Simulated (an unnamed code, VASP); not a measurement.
# Cross-check of SBr (Aea2) between VASP and the unnamed code

Wanted: the spread between two codes on one cell, functional and k mesh. The cell is taken from a series of runs on this material, whose earlier steps may have relaxed, scaled, displaced or heated it; both programs get it as it stands.

Method: plane waves, with VASP 6.6.1 beside it; HSE06, in the unnamed code.

## 1. The starting structure

Symmetry: Aea2, No. 41, orthorhombic system. Conventional cell: a = 13.903 Å, b = 6.547 Å, c = 4.959 Å, α = 90.00°, β = 90.00°, γ = 90.00°. S has 1 S at 1.94 Å and 1 Br at 2.29 Å nearest. Nearest to Br lie 1 S at 2.29 Å. Farther neighbours and most contacts between anions are not listed.

Structure file:

```xyz
8
Lattice="13.9033 0.0000 0.0000 0.0000 3.2734 2.4797 0.0000 -3.2734 2.4797" Properties=species:S:1:pos:R:3 pbc="T T T"
S     0.6352   -0.7324    3.4501
S    13.2681    0.7324    3.4501
S     6.3165   -0.7324    0.9704
S     7.5868    0.7324    0.9704
Br    2.2990    2.8757    2.5037
Br   11.6043   -2.8757    2.5037
Br    4.6527   -0.3977    2.5037
Br    9.2506    0.3977    2.5037
```

## 2. VASP: single point, HSE06

A single point takes one fixed geometry, so differences don't come from the geometry; what else differs is listed under the comparison.

Lines of VASP's logs that name or quote its potential files are left out.

The run reads the wave functions of an earlier VASP run, which isn't shown here.

INCAR

```
SYSTEM = SBr
PREC = Accurate
ENCUT = 400
EDIFF = 1E-06
NELM = 100
ISMEAR = -1
SIGMA = 0.01
LREAL = .FALSE.
ALGO = Normal
LHFCALC = .TRUE.
AEXX = 0.25
GGA = PE
HFSCREEN = 0.208
LASPH = .TRUE.
NBANDS = 34
PRECFOCK = Fast
LORBIT = 11
LWAVE = .FALSE.
LCHARG = .FALSE.
KPAR = 4
NCORE = 2
ISIF = 2
```

POSCAR

```
SBr
1.0
   13.9033025793      0.0000000000      0.0000000000
    0.0000000000      3.2734141410      2.4797037839
    0.0000000000     -3.2734141410      2.4797037839
S Br
4 4
Direct
    0.0456842132      0.5837993507      0.8075392485
    0.9543157868      0.8075392485      0.5837993507
    0.4543157868      0.0837993507      0.3075392485
    0.5456842132      0.3075392485      0.0837993507
    0.1653548833      0.9440790021      0.0655834087
    0.8346451167      0.0655834087      0.9440790021
    0.3346451167      0.4440790021      0.5655834087
    0.6653548833      0.5655834087      0.4440790021
```

KPOINTS

```
Automatic mesh
0
Gamma
2 5 5
0 0 0
```

The projector-augmented-wave data sets are S and Br (PBE family, release 64).

Command:

```console
> mpirun -np 8 vasp_std
```

Numbers of over 12 decimals in the logs are rounded to 6 here.

What it wrote:

```text
[banner, memory and clock lines left out]
running    8 mpi-ranks, on    1 nodes
 distrk:  each k-point on    2 cores,    4 groups
 distr:  one band on    2 cores,    1 groups

 POSCAR found type information on POSCAR S Br
 POSCAR found :  2 types and       8 ions
 LDA part: xc-table for (Slater+PW92), standard interpolation
 found WAVECAR, reading the header
 POSCAR, INCAR and KPOINTS ok, starting setup
 FFT: planning ... GRIDC
 FFT: planning ... GRID_SOFT
 FFT: planning ... GRID
 reading WAVECAR
 the WAVECAR file was read successfully
 initial charge from wavefunction
 entering main loop
       N       E                     dE             d eps       ncg     rms          rms(c)
DAV:   1    -0.299960726567E+02   -0.29996E+02   -0.89806E-01  1326   0.467E+00    0.240E+00
DAV:   2    -0.300178849409E+02   -0.21812E-01   -0.11513E-01  1366   0.153E+00    0.178E+00
DAV:   3    -0.300152852826E+02    0.25997E-02   -0.14312E-02  1376   0.537E-01    0.107E+00
DAV:   4    -0.300142572848E+02    0.10280E-02   -0.23135E-03  1414   0.231E-01    0.552E-01
DAV:   5    -0.300137646537E+02    0.49263E-03   -0.60030E-04  1428   0.131E-01    0.292E-01
DAV:   6    -0.300137031268E+02    0.61527E-04   -0.32951E-04  1412   0.796E-02    0.157E-01
DAV:   7    -0.300136818391E+02    0.21288E-04   -0.29270E-05  1420   0.296E-02    0.953E-02
DAV:   8    -0.300136736368E+02    0.82022E-05   -0.19012E-05  1424   0.233E-02    0.537E-02
DAV:   9    -0.300136735538E+02    0.83030E-07   -0.62964E-06  1364   0.117E-02
   1 F= -.30013674E+02 E0= -.30013674E+02  d E =-.551123E-11
```

Hardware: 8 MPI ranks of Intel Xeon Platinum 8259CL at 2.50GHz (Skylake/Cascade Lake), shared host.

OUTCAR, selected parts (step 2):

```text
ion  position               nearest neighbor table
   1  0.046  0.584  0.808-   2 1.94   5 2.29
   2  0.954  0.808  0.584-   1 1.94   6 2.29
   3  0.454  0.084  0.308-   4 1.94   7 2.29
   4  0.546  0.308  0.084-   3 1.94   8 2.29
   5  0.165  0.944  0.066-   1 2.29
   6  0.835  0.066  0.944-   2 2.29
   7  0.335  0.444  0.566-   3 2.29
   8  0.665  0.566  0.444-   4 2.29

  LATTYP: Found a base centered orthorhombic cell.
 ALAT       =     4.9594075678
 B/A-ratio  =     1.3200827301
 C/A-ratio  =     2.8034200435

 Subroutine GETGRP returns: Found  4 space group operations
 (whereof  2 operations were pure point group operations)

The static configuration has the point symmetry C_2 .
 The point group associated with its full space group is C_2v.

 Found     18 irreducible k-points:

   k-points           NKPTS =     18   k-points in BZ     NKDIM =     50   number of bands    NBANDS=     34

   dimension x,y,z NGX =    96 NGY =   28 NGZ =   28
   dimension x,y,z NGXF=   192 NGYF=   56 NGZF=   56

   ENCUT  =  400.0 eV  29.40 Ry    5.42 a.u.  22.67  6.70  6.70*2*pi/ulx,y,z

   NELECT =      52.0000    total number of electrons

 k-points in reciprocal lattice and weights: Automatic mesh
   0.00000000  0.00000000  0.00000000       0.020
   0.50000000  0.00000000  0.00000000       0.020
   0.00000000  0.20000000  0.00000000       0.080
   0.50000000  0.20000000  0.00000000       0.080
   0.00000000  0.40000000  0.00000000       0.080
   0.50000000  0.40000000  0.00000000       0.080
   0.00000000  0.20000000  0.20000000       0.040
   0.50000000  0.20000000  0.20000000       0.040
   0.00000000  0.40000000  0.20000000       0.080
[...]
0.00000000 -0.40000000  0.40000000       0.040
   0.50000000 -0.40000000  0.40000000       0.040

  exchange ACFDT corr.  =         0.00000000  see jH, gK, PRB 81, 115126

 average (electrostatic) potential at core
       1 -87.5826       2 -87.5826       3 -87.5826       4 -87.5826       5 -60.5101
       6 -60.5101       7 -60.5101       8 -60.5101

 E-fermi :   0.6136

 k-point     1 :       0.0000    0.0000    0.0000
  band No.  band energies     occupation
    ...
     22      -0.8748      2.00000
     23      -0.5179      2.00000
     24      -0.3240      2.00000
     25      -0.2519      2.00000
     26      -0.0052      2.00000
     27       3.1572      0.00000
     28       3.2339      0.00000
     29       3.4151      0.00000
     30       3.6303      0.00000
     31       5.5207      0.00000
    ...

 k-point     2 :       0.5000    0.0000    0.0000
  band No.  band energies     occupation
    ...
     22      -0.8954      2.00000
     23      -0.5589      2.00000
     24      -0.5589      2.00000
     25      -0.0193      2.00000
     26      -0.0193      2.00000
     27       3.1904      0.00000
     28       3.1904      0.00000
     29       3.5283      0.00000
     30       3.5283      0.00000
     31       5.5290      0.00000
    ...

 k-point     3 :       0.0000    0.2000    0.0000
  band No.  band energies     occupation
    ...
     22      -0.9469      2.00000
     23      -0.4985      2.00000
     24      -0.3035      2.00000
     25       0.0522      2.00000
     26       0.0761      2.00000
     27       3.3022      0.00000
     28       3.4106      0.00000
     29       3.7243      0.00000
     30       3.7281      0.00000
     31       5.7629      0.00000
    ...

  Total       -1.6081868      1.0928636      0.4814588      0.0000000      0.0000000      0.0000000
  in kB      -11.4155896      7.7576075      3.4175981      0.0000000      0.0000000      0.0000000
  external PRESSURE =      -0.0801280 kB  Pullay stress =       0.0000000 kB

  energy-cutoff  :      400.00
  volume of cell :      225.71
      direct lattice vectors                 reciprocal lattice vectors
    13.903302579  0.000000000  0.000000000     0.071925357  0.000000000  0.000000000
     0.000000000  3.273414141  2.479703784     0.000000000  0.152745720  0.201636987
     0.000000000 -3.273414141  2.479703784     0.000000000 -0.152745720  0.201636987

 POSITION                                       TOTAL-FORCE (eV/Angst)
 -----------------------------------------------------------------------------------
      0.63516     -0.73239      3.45011         0.020448      0.396132      0.329260
     13.26814      0.73239      3.45011        -0.020448     -0.396132      0.329260
      6.31649     -0.73239      0.97040        -0.020448      0.396132      0.329260
      7.58681      0.73239      0.97040         0.020448     -0.396132      0.329260
      2.29898      2.87568      2.50366        -0.429692     -0.028711     -0.329260
     11.60432     -2.87568      2.50366         0.429692      0.028711     -0.329260
      4.65267     -0.39773      2.50366         0.429692     -0.028711     -0.329260
      9.25063      0.39773      2.50366        -0.429692      0.028711     -0.329260
 -----------------------------------------------------------------------------------
    total drift:                                0.000000      0.000000      0.000907

  FREE ENERGIE OF THE ION-ELECTRON SYSTEM (eV)
  ---------------------------------------------------
  free  energy   TOTEN  =       -30.0136735538 eV

  energy  without entropy=      -30.0136735538  energy(sigma->0) =      -30.01367355

 total charge
# of ion       s       p       d       tot
------------------------------------------
    1        1.387   2.209   0.000   3.597
    2        1.387   2.209   0.000   3.597
    3        1.387   2.209   0.000   3.597
    4        1.387   2.209   0.000   3.597
    5        1.627   3.170   0.029   4.826
    6        1.627   3.170   0.029   4.826
    7        1.627   3.170   0.029   4.826
    8        1.627   3.170   0.029   4.826
--------------------------------------------------
tot         12.056  21.517   0.117  33.690

[... 3 further parts left out ...]
```

The run ends at a pressure of -0.01 GPa, with forces up to 0.54 eV/Å.

(Part 1 of 2 ends here.)

[Lines on the potential files, build, host, timing and source positions are cut from VASP's logs without a mark.]

[Logs are printed without paths, hosts, clocks, repeated set-up lines and the standing remarks that a program may print on its own settings, such as how far it seeks lower states.]

[Hosts, paths, dates, database ids (printed as entryN), source tags and the programs' standing remarks are cut or masked in the printed files.]

[VASP runs that did not converge can be left out without a line of their own.]
